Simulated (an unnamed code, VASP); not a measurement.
# Cross-check of In3Sn5Te8 (Sn0.62In0.38Te, rock salt) between VASP and the unnamed code

Aim: how closely do two programs agree when they are given the same cell, functional and k mesh? The cell is invented: As first built, before any earlier steps moved the atoms or strained the cell (in the runner's words): 1x2x2 conventional cells of the SnTe type (32 atoms: 6 In, 10 Sn, 16 Te); Sn/In share their sites, the best of 600 random draws by like-pair counts in two shells; start lattice by linear mixing of the end members' cells; atoms moved at random by 0.02 A. It may not be a known or stable phase. Of the first pair: The structure shown is the start of the unnamed-code relaxation below; VASP solves that cell, so the two are compared at the walk's first step.

Main program and level: unnamed code; plane waves, with VASP 6.6.1 beside it; PBE.

## Step 1: Set-up

The cell holds 32 atoms: 6 In, 10 Sn and 16 Te. Cell: a = 6.248 Å, b = 12.496 Å, c = 12.496 Å, α = 90.0°, β = 90.0°, γ = 90.0°. It derives from SnTe (SnTe type, space group 225), repeated 1×2×2. As first built, before any earlier steps moved the atoms or strained the cell (in the runner's words): 1x2x2 conventional cells of the SnTe type (32 atoms: 6 In, 10 Sn, 16 Te); Sn/In share their sites, the best of 600 random draws by like-pair counts in two shells; start lattice by linear mixing of the end members' cells; atoms moved at random by 0.02 A.

## Step 2: unnamed code: relaxation, PBE

The unnamed code runs on its default PAW (the set named soft_2) files.

The two programs are compared at the cell with which this relaxation starts, whose forces are those of its first step.

Contents of input.yaml:

```yaml
crystal:
  lattice:
    - [6.24785, 0.0, 0.0]
    - [0.0, 12.49571, 0.0]
    - [0.0, 0.0, 12.49571]
  atoms:
    - { symbol: In, position: [0.49147, 0.00097, 0.2496] }
    - { symbol: In, position: [0.49519, 0.25111, 0.99992] }
    - { symbol: In, position: [0.00944, 0.74645, 0.24871] }
    - { symbol: In, position: [0.00016, 0.49939, 0.50104] }
    - { symbol: In, position: [0.50285, 0.50077, 0.75011] }
    - { symbol: In, position: [0.49778, 0.75029, 0.50143] }
    - { symbol: Sn, position: [0.00039, 0.99664, 0.0027] }
    - { symbol: Sn, position: [0.99842, 0.25141, 0.24921] }
    - { symbol: Sn, position: [0.00347, 0.99948, 0.50239] }
    - { symbol: Sn, position: [0.0042, 0.24897, 0.74534] }
    - { symbol: Sn, position: [0.50112, 0.99842, 0.75158] }
    - { symbol: Sn, position: [0.50122, 0.24941, 0.49849] }
    - { symbol: Sn, position: [0.99729, 0.50236, 0.00155] }
    - { symbol: Sn, position: [0.49932, 0.50053, 0.25148] }
    - { symbol: Sn, position: [0.49942, 0.74712, 0.00267] }
    - { symbol: Sn, position: [0.99898, 0.74903, 0.75005] }
    - { symbol: Te, position: [0.49696, 0.99827, 0.00037] }
    - { symbol: Te, position: [0.49775, 0.2507, 0.25066] }
    - { symbol: Te, position: [0.00637, 0.99959, 0.25016] }
    - { symbol: Te, position: [0.9983, 0.25193, 0.0008] }
    - { symbol: Te, position: [0.50128, 0.00305, 0.50049] }
    - { symbol: Te, position: [0.50092, 0.24793, 0.74723] }
    - { symbol: Te, position: [0.99841, 0.00019, 0.74828] }
    - { symbol: Te, position: [0.997, 0.25124, 0.49912] }
    - { symbol: Te, position: [0.49819, 0.49949, 0.99828] }
    - { symbol: Te, position: [0.50283, 0.75233, 0.2517] }
    - { symbol: Te, position: [0.005, 0.49688, 0.25149] }
    - { symbol: Te, position: [0.99965, 0.75225, 0.99901] }
    - { symbol: Te, position: [0.5027, 0.5029, 0.50104] }
    - { symbol: Te, position: [0.50055, 0.74981, 0.75092] }
    - { symbol: Te, position: [0.99956, 0.49822, 0.75109] }
    - { symbol: Te, position: [0.00552, 0.75073, 0.50183] }
kpoints:
  mp_grid: { grid: [4, 2, 2], shift: [0.5, 0.5, 0.5] }
hamiltonian:
  xc: pbe
scf:
  occupations: { method: methfessel_paxton, width: 0.15 }
output:
  forces: true
  stress: true
relax:
  f_tol: 0.02
  max_steps: 45
  cell: { stress_tol: 0.1 }
```

Launch:

```bash
dft run input.yaml --threads 4 --pin off --max-ram 15360MiB --backend cpu --events-out ev --progress --plain --runs-dir out
```

Numbers of over 12 decimals in the logs are rounded to 6 here.

The program printed:

```text
The last accepted step is kept in <dir> (removed where the run ends without a failure and the disk answers)
Engine: dft, aarch64-unknown-linux-gnu
Pseudopotentials: kind: paw
Pseudopotential: In, paw, valence charge 13, recommended cutoff 420 eV (normal), In.paw
Pseudopotential: Sn, paw, valence charge 14, recommended cutoff 420 eV (normal), Sn.paw
Pseudopotential: Te, paw, valence charge 16, recommended cutoff 420 eV (normal), Te.paw
Functional definition: PBE
  parameter kappa = 0.804
  parameter beta = 0.066725
  exchange = pbe_x(kappa = kappa, mu = beta*pi^2/3)
  correlation = pbe_c(beta = beta)
Crystal: 32 atoms, lattice volume = 975.557 Å³
Basis set: ecut = 420 eV, 19077 PW (Γ), exchange–correlation on 90×180×180 points (8 copies of the dense FFT grid, shifted against one another)
Bands: 285, of which v1, the nominal top of the filled ones, is band 237 counted from 1 (236 counted from 0)
Symmetry: 1 space group operations
Space group: P1 (ITA 1), of the structure as read, at distance tolerance 9.9e-5 Å
k-points: 8 of 16 (time reversal used)
Non-local potential: In, projectors of the file, l = 0: 2, l = 1: 2, l = 2: 2, l = 3: 2
Non-local potential: Sn, projectors of the file, l = 0: 2, l = 1: 2, l = 2: 2, l = 3: 2
Non-local potential: Te, projectors of the file, l = 0: 2, l = 1: 2, l = 2: 2, l = 3: 2
PAW form: soft (Blöchl's): semilocal exchange-correlation on the pseudo side does not see the compensation charge
PAW one-centre angular grid: In, 590 points (default); XC on 64 Gauss nodes
PAW one-centre angular grid: Sn, 590 points (default); XC on 64 Gauss nodes
PAW one-centre angular grid: Te, 590 points (default); XC on 64 Gauss nodes
Initial density: superposition of atomic densities (neutral atoms: chi_scale 0, normalization atom), corrected by the library's trained network
Initial wavefunctions: pseudopotential atomic-orbital guess
Functional: x = pbe(κ = 0.804, μ = 0.219515), c = pbe(β = 0.066725)
SCF iter   1: F=—  HF=-205517.346093 eV  |F-HF|=—  |Δ(HF+E_count)|=         —  Δρ=1.37e-3  dr2=3.94e-2  ethr=1.77e-3  ⟨swp⟩=6.4  Hψ=8779  notcnv=0  defer=14
preconditioner: auto → Kerker (q_TF=auto, 2.419 Å⁻¹)  [metal: Δε(μ)=0.007 eV  Ē_g=10.687 eV  σ=0.150 eV  W_gap=0.04  n_scr=232 (ndim 8)  ℏωp=17.4 eV  f_vac=0.010  D(μ)=17.39/eV (n_scr^D=86)]
SCF iter   2: F=—  HF=-205517.320293 eV  |F-HF|=—  |Δ(HF+E_count)|=   2.58e-2  S|Δr|=    0.00e0  Δρ=7.65e-4  dr2=1.70e-2  ethr=8.30e-6  ⟨swp⟩=2.0  Hψ=3922  notcnv=0  defer=14
SCF iter   3: F=—  HF=-205517.319173 eV  |F-HF|=—  |Δ(HF+E_count)|=   1.12e-3  S|Δr|=    0.00e0  Δρ=4.36e-4  dr2=2.18e-3  ethr=3.58e-6  ⟨swp⟩=2.0  Hψ=3226  notcnv=0  defer=14
SCF iter   4: F=—  HF=-205517.318511 eV  |F-HF|=—  |Δ(HF+E_count)|=   6.61e-4  S|Δr|=    0.00e0  Δρ=1.87e-4  dr2=4.78e-4  ethr=4.60e-7  ⟨swp⟩=2.0  Hψ=3182  notcnv=0  defer=14
SCF iter   5: F=—  HF=-205517.318380 eV  |F-HF|=—  |Δ(HF+E_count)|=   1.31e-4  S|Δr|=    0.00e0  Δρ=6.04e-5  dr2=8.19e-5  ethr=1.01e-7  ⟨swp⟩=2.0  Hψ=3338  notcnv=0  defer=14
SCF iter   6: F=—  HF=-205517.318729 eV  |F-HF|=—  |Δ(HF+E_count)|=   3.49e-4  S|Δr|=    0.00e0  Δρ=2.30e-5  dr2=1.91e-5  ethr=1.73e-8  ⟨swp⟩=2.0  Hψ=2825  notcnv=0  defer=14
SCF iter   7: F=—  HF=-205517.318727 eV  |F-HF|=—  |Δ(HF+E_count)|=   2.23e-6  S|Δr|=    0.00e0  Δρ=9.33e-6  dr2=4.50e-6  ethr=4.02e-9  ⟨swp⟩=2.4  Hψ=3047  notcnv=0  defer=14
SCF iter   8: F=—  HF=-205517.318726 eV  |F-HF|=—  |Δ(HF+E_count)|=   3.34e-7  S|Δr|=    0.00e0  Δρ=2.66e-6  dr2=2.86e-7  ethr=9.49e-10  ⟨swp⟩=2.0  Hψ=2654  notcnv=0  defer=14
SCF iter   9: F=-205517.318726 eV  HF=-205517.318726 eV  |F-HF|=2.44e-8  |Δ(HF+E_count)|=   2.03e-8  S|Δr|=    0.00e0  Δρ=8.86e-7  dr2=4.07e-8  ethr=2.11e-11  ⟨swp⟩=4.0  Hψ=6960  notcnv=0
SCF 1 converged in 9 iterations: F = -205517.318726 eV  dr2 = 4.07e-8
  greatest PAW one-centre occupation: 0.998 electrons in one spin orbital (limit 2), on the Te atom at site 27 (counted from 0), in its partial waves of l = 2
relax step   1: F+E_penalty+E_count = -205517.31872647 eV  Δ(F+E_penalty+E_count) = +0.000e0 eV  max|allowed force component| = 2.558e-1 eV/Å  Δτ_max = 0.0000 Å  P = +2.415 GPa  Ω = 975.557 Å³  (9 SCF iters, dr2 threshold 1.00e-7 eV, accepted)
[...]
relax step   4: F+E_penalty+E_count = -205517.77672359 eV  Δ(F+E_penalty+E_count) = -2.578e-3 eV  max|allowed force component| = 1.688e-2 eV/Å  Δτ_max = 0.0163 Å  P = -0.001 GPa  Ω = 1028.220 Å³  energy of the carried Pulay correction = -1.029e-2 eV  (7 SCF iters, dr2 threshold 4.36e-8 eV, accepted)
[...]
relax step   5: F+E_penalty+E_count = -205517.78637794 eV  Δ(F+E_penalty+E_count) = -9.654e-3 eV  max|allowed force component| = 1.684e-2 eV/Å  Δτ_max = 0.0000 Å  P = -0.004 GPa  Ω = 1028.220 Å³  stress off target by 1.85e-2 GPa  SCF on the basis re-selected at this cell (its energy is not comparable with the rows above)  (6 SCF iters)
basis re-selected at this cell: Δ(F+E_penalty+E_count) = -9.654e-3 eV, ΔP = -0.004 GPa vs the last step (what re-selecting the basis moved, of the pressure what is left beyond the Pulay correction that the steps carried, after the strain that the cell walked since its last selection, with what the two solves' SCF thresholds leave and, on support functions, any second-order correction that the steps lacked; it is no m [...]
SCF converged after 6 iterations
Stability not checked: this state was not tested for a lower state beside it, because cold or Methfessel-Paxton smearing, or corrected tetrahedra, fill the levels in a way that the test cannot read (fill_not_monotonic; see scf.lower_state_search)
Free energy (F): -205517.786378 eV
Harris-Foulkes:  -205517.786378 eV  (|F-HF|=4.66e-10)
Internal energy: -205517.751339 eV  (E = F + TS)
E sigma→0 (E₀):  -205517.777618 eV
Entropy (-TS):   -0.035039 eV (-1.095 meV/atom)
Fermi energy:    8.705409 eV
Step filling:    the computed levels leave a gap of 0.0199 eV = 0.1 smearing widths at the electron count; against every level under it full and every level over it empty, smearing changes F+E_penalty+E_count by -21.531 meV and its σ→0 estimate by -12.771 meV
--- Per-component energies (eV) ---
  E_band       = -5509.512228
  E_kinetic    = 6176.956852
  E_local      = -36699.732986  (includes V_loc(G=0)·N_el)
  E_nonlocal   = -3091.492665
  E_hartree    = 21356.678814
  E_xc         = -7109.045435
  E_vxc        = -3221.279008  (∫ρ·V_xc dr)
  E_paw        = -140849.836235  (= ΣΔE_a)
  E_vpaw       = -11387.319080  (= ΣTr[D̂ρ^β])
  E_aug_tail   = -0.003079  (compensation charges beyond the density's cutoff)
  E_ewald      = -45301.276605
  E_smearing   = -0.035039  (= −TS)
  E_closure    = -0.000000  (closes the sum)
  Σ components = -205517.786378   (vs F -205517.786378, Δ=0.00e0)
--- Forces (eV/Å), atoms counted from 1 ---
  atom   1  In     0.00086761     0.00999077    -0.00315760
  atom   2  In    -0.00109250    -0.00089224     0.00109137
  atom   3  In    -0.00054230    -0.00990628    -0.00306216
  atom   4  In     0.00267540    -0.00246145    -0.00934505
  atom   5  In    -0.00144115    -0.00391684     0.01306649
  atom   6  In    -0.00100877     0.01063635     0.01127369
  atom   7  Sn     0.00037624    -0.00998795    -0.00671870
  atom   8  Sn    -0.00055978     0.00920824     0.00675289
  atom   9  Sn    -0.00010351     0.00703822     0.00054750
  atom  10  Sn    -0.00035373    -0.00458094    -0.00994910
  atom  11  Sn     0.00031656     0.00358882     0.00176904
  atom  12  Sn    -0.00035224     0.00057480     0.00113225
  atom  13  Sn     0.00011276     0.00899232     0.00461412
  atom  14  Sn     0.00075792    -0.00320203    -0.00318329
  atom  15  Sn    -0.00056428     0.00056779    -0.00194109
  atom  16  Sn    -0.00085906     0.00087732     0.00809834
  atom  17  Te    -0.00011095     0.01143354     0.00818883
  atom  18  Te     0.00105427    -0.00549790    -0.00451648
  atom  19  Te     0.00078629    -0.00570275     0.00027591
  atom  20  Te     0.00129052    -0.00405433     0.00242787
  atom  21  Te    -0.00108792    -0.01312274    -0.01467266
  atom  22  Te     0.00031356     0.00822388     0.00911103
  atom  23  Te     0.00095285     0.00183965     0.00452062
  atom  24  Te     0.00140266     0.00784193     0.00116209
  atom  25  Te    -0.00024461    -0.00509041    -0.00715961
  atom  26  Te    -0.00084310    -0.00340690     0.00389592
  atom  27  Te    -0.00146434     0.00108420     0.00150908
  atom  28  Te    -0.00128855     0.00138185     0.00780888
  atom  29  Te    -0.00293361     0.00285571    -0.00458226
  atom  30  Te    -0.00028344    -0.01311325    -0.01683552
  atom  31  Te     0.00200986     0.00133097    -0.00492417
  atom  32  Te     0.00221604    -0.00253061     0.00280144
  max |Σ_I F_I| component: 1.31e-6 eV/Å
--- Stress (GPa, compression-positive) ---
       -0.003586       0.000061      -0.001112
        0.000061      -0.002869       0.013536
       -0.001112       0.013536      -0.006771
  P = ⅓ Tr σ = -0.0044 GPa (-0.044 kbar)
--- Relaxed structure (4 steps of the walk, 4 accepted, 1 SCFs on fresh bases) ---
  F+E_penalty+E_count = -205517.78637794 eV   max|allowed force component| = 1.684e-2 eV/Å   (the final SCF, on the basis selected at the relaxed cell)
  cell:  # Å, volume = 1028.2204 Å³
    - [6.327206, -0.000221338, 8.742160711258177e-5]
    - [-0.000442676, 12.747276, 0.00649847]
    - [0.000174843, 0.00649847, 12.748437]
  atoms:
    - { symbol: In, position: [0.500032, -0.000971019, 0.251539] }
    - { symbol: In, position: [0.500449, 0.249926, 1.000091] }
    - { symbol: In, position: [0.000669102, 0.750312, 0.250053] }
    - { symbol: In, position: [0.000147995, 0.499808, 0.500768] }
    - { symbol: In, position: [0.500429, 0.501123, 0.749242] }
    - { symbol: In, position: [0.500401, 0.749223, 0.499623] }
    - { symbol: Sn, position: [0.000276852, 0.999783, 0.00193734] }
    - { symbol: Sn, position: [1.000377, 0.248630, 0.249681] }
    - { symbol: Sn, position: [0.000303557, 0.995711, 0.498573] }
    - { symbol: Sn, position: [0.00037473, 0.251440, 0.750075] }
    - { symbol: Sn, position: [0.500216, 1.000886, 0.751393] }
    - { symbol: Sn, position: [0.500294, 0.251628, 0.500279] }
    - { symbol: Sn, position: [1.000420, 0.499342, -0.000780831] }
    - { symbol: Sn, position: [0.500362, 0.502052, 0.252373] }
    - { symbol: Sn, position: [0.500646, 0.750021, 0.00213125] }
    - { symbol: Sn, position: [1.000554, 0.748106, 0.745927] }
    - { symbol: Te, position: [0.500322, 1.000314, 0.0005746] }
    - { symbol: Te, position: [0.500216, 0.249305, 0.249375] }
    - { symbol: Te, position: [9.768395915932947e-5, 0.999381, 0.250960] }
    - { symbol: Te, position: [1.000327, 0.250205, 0.00032849] }
    - { symbol: Te, position: [0.500331, 0.00128483, 0.501487] }
    - { symbol: Te, position: [0.500268, 0.250202, 0.750590] }
    - { symbol: Te, position: [1.000222, 6.977260099961814e-5, 0.750330] }
    - { symbol: Te, position: [1.000175, 0.249209, 0.500029] }
    - { symbol: Te, position: [0.500458, 0.499139, 0.999681] }
    - { symbol: Te, position: [0.500642, 0.751130, 0.250363] }
    - { symbol: Te, position: [0.000611182, 0.500254, 0.250632] }
    - { symbol: Te, position: [1.000655, 0.749803, 0.999486] }
    - { symbol: Te, position: [0.500403, 0.500016, 0.501456] }
    - { symbol: Te, position: [0.500455, 0.751069, 0.751761] }
    - { symbol: Te, position: [1.000294, 0.500611, 0.749764] }
    - { symbol: Te, position: [0.000279653, 0.748845, 0.499016] }
```

Run time: 8.5 min. Hardware: 4 threads of Arm Neoverse V1, shared host; peak memory 5.5 GiB.

In the SCF lines HF is the Harris–Foulkes energy and dr2 the Hartree energy of the density residual, in eV; the loop may stop once dr2 is under the threshold and the program's other checks hold. Hψ counts applications of the Hamiltonian.

[end of part 1 of 2]

[Lines on the potential files, build, host, timing and source positions are cut from VASP's logs without a mark.]

[Logs are printed without paths, hosts, clocks, repeated set-up lines and the standing remarks that a program may print on its own settings, such as how far it seeks lower states.]

[Hosts, paths, dates, database ids (printed as entryN), source tags and the programs' standing remarks are cut or masked in the printed files.]

[VASP runs that did not converge can be left out without a line of their own.]
